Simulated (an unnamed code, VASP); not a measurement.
# CaSe: VASP beside the unnamed code

Aim: how closely do two programs agree when they are given the same cell, functional and k mesh? The cell comes out of the VASP series on this material, whose earlier steps may have relaxed, scaled or displaced it; both programs get it as it stands.

Main program and level: unnamed code; plane waves, with VASP 6.6.1 beside it; relaxation of cell and atoms at PBEsol.

## 1. The structure

It takes space group Fm-3m (No. 225, cubic). Conventional cell: a = 5.876 Å, b = 5.876 Å, c = 5.876 Å, α = 90.00°, β = 90.00°, γ = 90.00°. Se has 6 Ca at 2.94 Å nearest. Nearest to Ca lie 6 Se at 2.94 Å. Farther neighbours and most contacts between anions are not listed.

Structure file:

```xyz
2
Lattice="0.0000 2.9380 2.9380 2.9380 0.0000 2.9380 2.9380 2.9380 0.0000" Properties=species:S:1:pos:R:3 pbc="T T T"
Se    2.9380    2.9380    2.9380
Ca    0.0000    0.0000    0.0000
```

## 2. VASP: relaxation of cell and atoms, PBEsol

The relaxed volume is the usual yardstick between codes: its relative difference is about their pressure difference at one cell divided by the bulk modulus.

Lines of VASP's logs that name or quote its potential files are left out.

Input file INCAR:

```
SYSTEM = CaSe
PREC = Accurate
ENCUT = 450
EDIFF = 1E-06
NELM = 100
ISMEAR = 0
SIGMA = 0.03
LREAL = .FALSE.
ALGO = Normal
GGA = PS
NBANDS = 14
LORBIT = 11
LWAVE = .FALSE.
LCHARG = .FALSE.
KPAR = 4
IBRION = 2
NSW = 50
ISIF = 3
EDIFFG = -0.006
```

Input file POSCAR:

```
CaSe
1.0
    0.0000000000      2.9379603428      2.9379603428
    2.9379603428      0.0000000000      2.9379603428
    2.9379603428      2.9379603428      0.0000000000
Se Ca
1 1
Direct
    0.5000000000      0.5000000000      0.5000000000
    0.0000000000      0.0000000000      0.0000000000
```

Input file KPOINTS:

```
Automatic mesh
0
Gamma
6 6 6
0 0 0
```

The projector-augmented-wave data sets are Se and Ca_sv (PBE family, release 64).

The run is started by

```sh
mpirun -np 4 vasp_std
```

Numbers of over 12 decimals in the logs are rounded to 6 here.

Output:

```text
[banner, memory and clock lines left out]
running    4 mpi-ranks, on    1 nodes
 distrk:  each k-point on    1 cores,    4 groups
 distr:  one band on    1 cores,    1 groups

 POSCAR found type information on POSCAR SeCa
 POSCAR found :  2 types and       2 ions
|                                                                             |
|               ----> ADVICE to this user running VASP <----                  |
|                                                                             |
|     You enforced a specific xc type in the INCAR file but a different       |
|     [... a line on the potential file left out ...]
|     I HOPE YOU KNOW WHAT YOU ARE DOING!                                     |
|                                                                             |

 LDA part: xc-table for (Slater+PW92), standard interpolation
 POSCAR, INCAR and KPOINTS ok, starting setup
 FFT: planning ... GRIDC
 FFT: planning ... GRID_SOFT
 FFT: planning ... GRID
 WAVECAR not read
 entering main loop
       N       E                     dE             d eps       ncg     rms          rms(c)
DAV:   1     0.977122429883E+02    0.97712E+02   -0.69539E+03   448   0.938E+02
DAV:   2    -0.592463403190E+01   -0.10364E+03   -0.98813E+02   550   0.242E+02
DAV:   3    -0.100358482129E+02   -0.41112E+01   -0.40710E+01   628   0.463E+01
DAV:   4    -0.102196594147E+02   -0.18381E+00   -0.18372E+00   616   0.855E+00
DAV:   5    -0.102210680174E+02   -0.14086E-02   -0.14086E-02   582   0.860E-01    0.428E+00
DAV:   6    -0.100875665257E+02    0.13350E+00   -0.19613E-01   532   0.239E+00    0.252E+00
DAV:   7    -0.100712478823E+02    0.16319E-01   -0.89849E-02   614   0.199E+00    0.712E-01
DAV:   8    -0.100717686205E+02   -0.52074E-03   -0.85797E-03   520   0.770E-01    0.768E-02
DAV:   9    -0.100718576146E+02   -0.88994E-04   -0.50771E-04   574   0.224E-01    0.527E-02
DAV:  10    -0.100718942268E+02   -0.36612E-04   -0.76176E-05   534   0.581E-02    0.150E-02
DAV:  11    -0.100718967801E+02   -0.25534E-05   -0.29272E-05   532   0.542E-02    0.555E-03
DAV:  12    -0.100718963799E+02    0.40026E-06   -0.14483E-06   436   0.985E-03
   1 F= -.10071896E+02 E0= -.10071896E+02  d E =-.100719E+02
 curvature:   0.00 expect dE= 0.000E+00 dE for cont linesearch  0.000E+00
 trial: gam= 0.00000 g(F)=  0.213E-62 g(S)=  0.423E-06 ort = 0.000E+00 (trialstep = 0.100E+01)
 search vector abs. value=  0.423E-06
 reached required accuracy - stopping structural energy minimisation
```

From OUTCAR (step 2):

```text
ion  position               nearest neighbor table
   1  0.500  0.500  0.500-   2 2.94   2 2.94   2 2.94   2 2.94   2 2.94   2 2.94
   2  0.000  0.000  0.000-   1 2.94   1 2.94   1 2.94   1 2.94   1 2.94   1 2.94

  LATTYP: Found a face centered cubic cell.
 ALAT       =     5.8759206856

 Subroutine GETGRP returns: Found 48 space group operations
 (whereof 48 operations were pure point group operations)

The static configuration has the point symmetry O_h .

 Found     16 irreducible k-points:

   k-points           NKPTS =     16   k-points in BZ     NKDIM =     16   number of bands    NBANDS=     14

   dimension x,y,z NGX =    30 NGY =   30 NGZ =   30
   dimension x,y,z NGXF=    60 NGYF=   60 NGZF=   60

   ENCUT  =  450.0 eV  33.07 Ry    5.75 a.u.   7.19  7.19  7.19*2*pi/ulx,y,z

   NELECT =      16.0000    total number of electrons

 k-points in reciprocal lattice and weights: Automatic mesh
   0.00000000  0.00000000  0.00000000       0.005
   0.16666667  0.00000000  0.00000000       0.037
   0.33333333  0.00000000  0.00000000       0.037
   0.50000000  0.00000000  0.00000000       0.019
   0.16666667  0.16666667  0.00000000       0.028
   0.33333333  0.16666667  0.00000000       0.111
   0.50000000  0.16666667  0.00000000       0.111
  -0.33333333  0.16666667  0.00000000       0.111
  -0.16666667  0.16666667  0.00000000       0.056
[...]
-0.33333333  0.33333333  0.16666667       0.111
  -0.33333333  0.50000000  0.16666667       0.056

 average (electrostatic) potential at core
       1 -53.9807       2 -45.7900

 E-fermi :   2.6609

 k-point     1 :       0.0000    0.0000    0.0000
  band No.  band energies     occupation
    ...
      4     -18.0768      2.00000
      5      -9.4122      2.00000
      6       2.4836      2.00000
      7       2.4836      2.00000
      8       2.4836      2.00000
      9       5.7727      0.00000
     10       6.1210      0.00000
     11       6.1210      0.00000
     12       6.1210      0.00000
     13       6.7434      0.00000
    ...

 k-point     2 :       0.1667    0.0000    0.0000
  band No.  band energies     occupation
    ...
      4     -18.0790      2.00000
      5      -9.2409      2.00000
      6       1.2438      2.00000
      7       2.0712      2.00000
      8       2.0712      2.00000
      9       6.0370      0.00000
     10       6.4939      0.00000
     11       6.4939      0.00000
     12       7.2894      0.00000
     13       7.4702      0.00000
    ...

 k-point     3 :       0.3333    0.0000    0.0000
  band No.  band energies     occupation
    ...
      4     -18.0833      2.00000
      5      -8.8690      2.00000
      6      -0.3070      2.00000
      7       1.4677      2.00000
      8       1.4677      2.00000
      9       6.3387      0.00000
     10       7.3543      0.00000
     11       7.3543      0.00000
     12       8.5996      0.00000
     13       8.9806      0.00000
    ...

  Total        0.0024188      0.0024188      0.0024188     -0.0000000     -0.0000000      0.0000000
  in kB        0.0764072      0.0764072      0.0764072     -0.0000000     -0.0000000      0.0000000
  external PRESSURE =       0.0764072 kB  Pullay stress =       0.0000000 kB

  energy-cutoff  :      450.00
  volume of cell :       50.72
      direct lattice vectors                 reciprocal lattice vectors
     0.000000000  2.937960343  2.937960343    -0.170186096  0.170186096  0.170186096
     2.937960343  0.000000000  2.937960343     0.170186096 -0.170186096  0.170186096
     2.937960343  2.937960343  0.000000000     0.170186096  0.170186096 -0.170186096

 POSITION                                       TOTAL-FORCE (eV/Angst)
 -----------------------------------------------------------------------------------
      2.93796      2.93796      2.93796        -0.000000      0.000000      0.000000
      0.00000      0.00000      0.00000         0.000000      0.000000     -0.000000
 -----------------------------------------------------------------------------------
    total drift:                               -0.000000      0.000000      0.000000

  FREE ENERGIE OF THE ION-ELECTRON SYSTEM (eV)
  ---------------------------------------------------
  free  energy   TOTEN  =       -10.0718963799 eV

  energy  without entropy=      -10.0718963799  energy(sigma->0) =      -10.07189638

 reached required accuracy - stopping structural energy minimisation

 total charge
# of ion       s       p       d       tot
------------------------------------------
    1        1.432   2.486   0.006   3.924
    2        2.034   5.852   0.250   8.136
--------------------------------------------------
tot          3.466   8.338   0.255  12.059

[... 3 further parts left out ...]
```

CONTCAR:

```
CaSe
   1.00000000000000
     0.0000000000000000    2.9379603427999998    2.9379603427999998
     2.9379603427999998    0.0000000000000000    2.9379603427999998
     2.9379603427999998    2.9379603427999998    0.0000000000000000
  Se              Ca
     1     1
Direct
     0.5000000000000000    0.5000000000000000    0.5000000000000000
     0.0000000000000000    0.0000000000000000    0.0000000000000000
```

## 3. The unnamed code: relaxation of cell and atoms, PBEsol

The unnamed code runs on its default PAW (the set named soft_2) files.

The same cell, functional, mesh and smearing now go to the unnamed code, which takes its cutoff from its data sets.

Input file input.yaml:

```yaml
crystal:
  lattice:
    - [0.0, 2.9379603428, 2.9379603428]
    - [2.9379603428, 0.0, 2.9379603428]
    - [2.9379603428, 2.9379603428, 0.0]
  atoms:
    - { symbol: Se, position: [0.5, 0.5, 0.5] }
    - { symbol: Ca, position: [0.0, 0.0, 0.0] }
hamiltonian:
  xc: pbesol
  pseudopotentials: { kind: paw }
kpoints:
  mp_grid: { grid: [6, 6, 6] }
scf:
  occupations: { method: gaussian, width: 0.03 }
relax:
  f_tol: 0.01
  max_steps: 60
  cell: { stress_tol: 0.05 }
output:
  forces: true
  stress: true
  write_density: true
  write_potential: true
  elf: true
  volumetric_format: npy
```

The run is started by

```sh
dft run input.yaml --threads 4 --pin off --max-ram 9216MiB --backend cpu --events-out ev --progress --plain --runs-dir out
```

Output:

```text
Engine: dft, aarch64-unknown-linux-gnu
Pseudopotentials: kind: paw
Pseudopotential: Se, paw, valence charge 16, recommended cutoff 420 eV (normal), Se.paw
Pseudopotential: Ca, paw, valence charge 10, recommended cutoff 420 eV (normal), Ca.paw
Functional definition: PBEsol
  exchange = pbesol_x
  correlation = pbesol_c
Crystal: 2 atoms, lattice volume = 50.719 Å³
Basis set: ecut = 420 eV, 965 PW (Γ), exchange–correlation on 60×60×60 points (8 copies of the dense FFT grid, shifted against one another)
Bands: 17, of which v1, the nominal top of the filled ones, is band 13 counted from 1 (12 counted from 0)
Symmetry: 48 space group operations
Space group: Fm-3m (ITA 225), of the structure as read, at distance tolerance 3.7e-5 Å
k-points: 16 of 216
Non-local potential: Se, projectors of the file, l = 0: 2, l = 1: 2, l = 2: 3, l = 3: 1
Non-local potential: Ca, projectors of the file, l = 0: 3, l = 1: 2, l = 2: 2
PAW form: soft (Blöchl's): semilocal exchange-correlation on the pseudo side does not see the compensation charge
PAW frozen core: Se, regenerated for the run's functional, and the local potential with it (the file was generated under x = pbe(κ = 0.804, μ = 0.219515), c = pbe(β = 0.066725))
PAW frozen core: Ca, regenerated for the run's functional, and the local potential with it (the file was generated under x = pbe(κ = 0.804, μ = 0.219515), c = pbe(β = 0.066725))
PAW one-centre angular grid: Se, 590 points (default); XC on 64 Gauss nodes
PAW one-centre angular grid: Ca, 110 points (default); XC on 64 Gauss nodes
Initial density: superposition of atomic densities (neutral atoms: chi_scale 0, normalization atom), corrected by the library's trained network
Initial wavefunctions: pseudopotential atomic-orbital guess
Functional: x = pbesol(κ = 0.804, μ = 0.123457), c = pbesol(β = 0.046)
SCF iter   1: F=—  HF=-7222.040629 eV  |F-HF|=—  |Δ(HF+E_count)|=         —  Δρ=2.78e-3  dr2=5.13e-3  ethr=1.77e-3  ⟨swp⟩=6.8  Hψ=1557  notcnv=0
preconditioner: auto → none  [insulator: Δε(μ)=1.850 eV  Ē_g=8.951 eV  σ=0.030 eV  W_gap=1.00  n_scr=14 (ndim 8)  ℏωp=14.7 eV  f_vac=0.000  D(μ)=0.00/eV (n_scr^D=0)  ε∞_Penn≈3.7]
SCF iter   2: F=—  HF=-7222.038767 eV  |F-HF|=—  |Δ(HF+E_count)|=   1.86e-3  Δρ=1.01e-3  dr2=3.39e-4  ethr=1.97e-5  ⟨swp⟩=2.6  Hψ=617  notcnv=0
SCF iter   3: F=—  HF=-7222.038794 eV  |F-HF|=—  |Δ(HF+E_count)|=   2.71e-5  Δρ=3.54e-4  dr2=3.56e-5  ethr=1.30e-6  ⟨swp⟩=2.3  Hψ=411  notcnv=0
SCF iter   4: F=—  HF=-7222.038807 eV  |F-HF|=—  |Δ(HF+E_count)|=   1.24e-5  Δρ=7.34e-5  dr2=1.90e-6  ethr=1.37e-7  ⟨swp⟩=2.0  Hψ=322  notcnv=0
SCF iter   5: F=—  HF=-7222.038807 eV  |F-HF|=—  |Δ(HF+E_count)|=   7.93e-8  Δρ=1.15e-5  dr2=1.18e-7  ethr=7.32e-9  ⟨swp⟩=2.0  Hψ=476  notcnv=0
SCF iter   6: F=-7222.038807 eV  HF=-7222.038807 eV  |F-HF|=2.87e-10  |Δ(HF+E_count)|=   3.26e-8  Δρ=2.83e-6  dr2=2.47e-9  ethr=3.85e-10  ⟨swp⟩=7.1  Hψ=1405  notcnv=0
SCF 1 converged in 6 iterations: F = -7222.038807 eV  dr2 = 2.47e-9
  greatest PAW one-centre occupation: 1.000 electrons in one spin orbital (limit 2), on the Se atom at site 0 (counted from 0), in its partial waves of l = 2
relax step   1: F+E_penalty+E_count = -7222.03880655 eV  Δ(F+E_penalty+E_count) = +0.000e0 eV  max|allowed force component| = 1.381e-29 eV/Å  Δτ_max = 0.0000 Å  P = -0.187 GPa  Ω = 50.719 Å³  (6 SCF iters, dr2 threshold 1.00e-7 eV, accepted)
[...]
relax step   2: F+E_penalty+E_count = -7222.03890686 eV  Δ(F+E_penalty+E_count) = -1.003e-4 eV  max|allowed force component| = 2.892e-30 eV/Å  Δτ_max = 0.0000 Å  P = +0.077 GPa  Ω = 50.461 Å³  energy of the carried Pulay correction = +1.055e-5 eV  (4 SCF iters, dr2 threshold 8.77e-8 eV, accepted)
[...]
relax step   3: F+E_penalty+E_count = -7222.03892162 eV  Δ(F+E_penalty+E_count) = -1.475e-5 eV  max|allowed force component| = 5.654e-30 eV/Å  Δτ_max = 0.0000 Å  P = -0.000 GPa  Ω = 50.536 Å³  energy of the carried Pulay correction = +7.487e-6 eV  (4 SCF iters, dr2 threshold 1.48e-8 eV, accepted)
[...]
relax step   4: F+E_penalty+E_count = -7222.03890985 eV  Δ(F+E_penalty+E_count) = +1.176e-5 eV  max|allowed force component| = 6.163e-31 eV/Å  Δτ_max = 0.0000 Å  P = -0.000 GPa  Ω = 50.536 Å³  stress off target by 3.63e-4 GPa  SCF on the basis re-selected at this cell (its energy is not comparable with the rows above)  (4 SCF iters)
basis re-selected at this cell: Δ(F+E_penalty+E_count) = +1.176e-5 eV, ΔP = +0.000 GPa vs the last step (what re-selecting the basis moved, of the pressure what is left beyond the Pulay correction that the steps carried, after the strain that the cell walked since its last selection, with what the two solves' SCF thresholds leave and, on support functions, any second-order correction that the steps lacked; it is no m [...]
SCF converged after 4 iterations
Free energy (F): -7222.038910 eV
Harris-Foulkes:  -7222.038910 eV  (|F-HF|=1.82e-12)
Internal energy: -7222.038910 eV  (E = F + TS)
E sigma→0 (E₀):  -7222.038910 eV
Fermi energy:    8.185698 eV
--- Per-component energies (eV) ---
  E_band       = -506.438743
  E_kinetic    = 398.677704
  E_local      = -3175.882185  (includes V_loc(G=0)·N_el)
  E_nonlocal   = -529.170465
  E_hartree    = 1458.127615
  E_xc         = -240.758933
  E_vxc        = -270.547386  (∫ρ·V_xc dr)
  E_paw        = -2703.985520  (= ΣΔE_a)
  E_vpaw       = 154.228993  (= ΣTr[D̂ρ^β])
  E_aug_tail   = -0.000613  (compensation charges beyond the density's cutoff)
  E_ewald      = -2430.173758
  E_core_change = 1.127245  (= ΣΔE_core)
  E_smearing   = -0.000000  (= −TS)
  E_closure    = -0.000000  (closes the sum)
  Σ components = -7222.038910   (vs F -7222.038910, Δ=0.00e0)
--- Forces (eV/Å), atoms counted from 1 ---
  atom   1  Se     0.00000000    -0.00000000     0.00000000
  atom   2  Ca    -0.00000000     0.00000000    -0.00000000
  max |Σ_I F_I| component: 1.04e-30 eV/Å
--- Stress (GPa, compression-positive) ---
       -0.000363      -0.000000      -0.000000
       -0.000000      -0.000363      -0.000000
       -0.000000      -0.000000      -0.000363
  P = ⅓ Tr σ = -0.0004 GPa (-0.004 kbar)
--- Band table (eV; the first three rows and the last of 16) ---
  k-point 0: bands = [... 9 lower, -4.6619, 7.2462, 7.2462, 7.2462, 10.5583, 10.8915, 10.8915, 10.8915]
  k-point 1: bands = [... 9 lower, -4.4902, 6.0060, 6.8340, 6.8340, 10.8103, 11.2648, 11.2648, 12.0729]
  k-point 2: bands = [... 9 lower, -4.1176, 4.4527, 6.2306, 6.2306, 11.1106, 12.1268, 12.1268, 13.3807]
  k-point 15: bands = [... 9 lower, -3.9771, 4.8721, 5.5967, 5.6717, 10.4836, 12.4520, 12.6175, 13.1330]
--- Relaxed structure (3 steps of the walk, 3 accepted, 1 SCFs on fresh bases) ---
  F+E_penalty+E_count = -7222.03890985 eV   max|allowed force component| = 6.163e-31 eV/Å   (the final SCF, on the basis selected at the relaxed cell)
  cell:  # Å, volume = 50.5356 Å³
    - [0, 2.934422, 2.934422]
    - [2.934422, 0, 2.934422]
    - [2.934422, 2.934422, 0]
  atoms:
    - { symbol: Se, position: [0.5, 0.5, 0.5] }
    - { symbol: Ca, position: [0, 0, 0] }
```

Wall time 1.4 s (4 threads of Arm Neoverse V1, shared host); peak memory 0.33 GiB.

## 4. Comparison

Known differences besides the PAW data sets themselves: both relaxations stop at a tolerance, which leaves soft axes loose, and VASP keeps its plane-wave basis; the data sets hold 26 valence electrons in the unnamed code (default PAW (the set named soft_2) files) and 16 in VASP; the cutoff is 420 eV in the unnamed code and 450 eV in VASP; the unnamed code makes its cores anew for this functional, VASP keeps those of its PBE data sets; VASP leaves aspherical gradient terms in its spheres out (LASPH is not set), the unnamed code keeps them; the unnamed code adds a Pulay correction to the stress that steers its cell, VASP none. Total energies have different zeros and are not compared.

Both answers:

```csv
quantity,unnamed code,VASP,difference
volume (Å³),50.54,50.72,-0.36 %
"edge a after relaxation, in the typed setting (Å)",4.150,4.155,-0.12 %
```

The walks stopped with 0.00 GPa left in the unnamed code and 0.01 GPa in VASP; each walk ends within a tolerance, so the volume difference is uncertain by about these residues over the bulk modulus, most in soft cells.

## 5. Summary of results

| Item | Value |
| --- | --- |
| difference in volume (relaxation of cell and atoms, PBEsol) | -0.36 % |

The difference in volume is -0.36 % (relaxation of cell and atoms, PBEsol), within the 1.2 % picked in this series as the mark of a large difference, as far as the stopping tolerances let one tell. Differences of this kind measure data sets and numerical settings, not the functional's error against experiment.

[Lines on the potential files, build, host, timing and source positions are cut from VASP's logs without a mark.]

[Logs are printed without paths, hosts, clocks, repeated set-up lines and the standing remarks that a program may print on its own settings, such as how far it seeks lower states.]

[Hosts, paths, dates, database ids (printed as entryN), source tags and the programs' standing remarks are cut or masked in the printed files.]
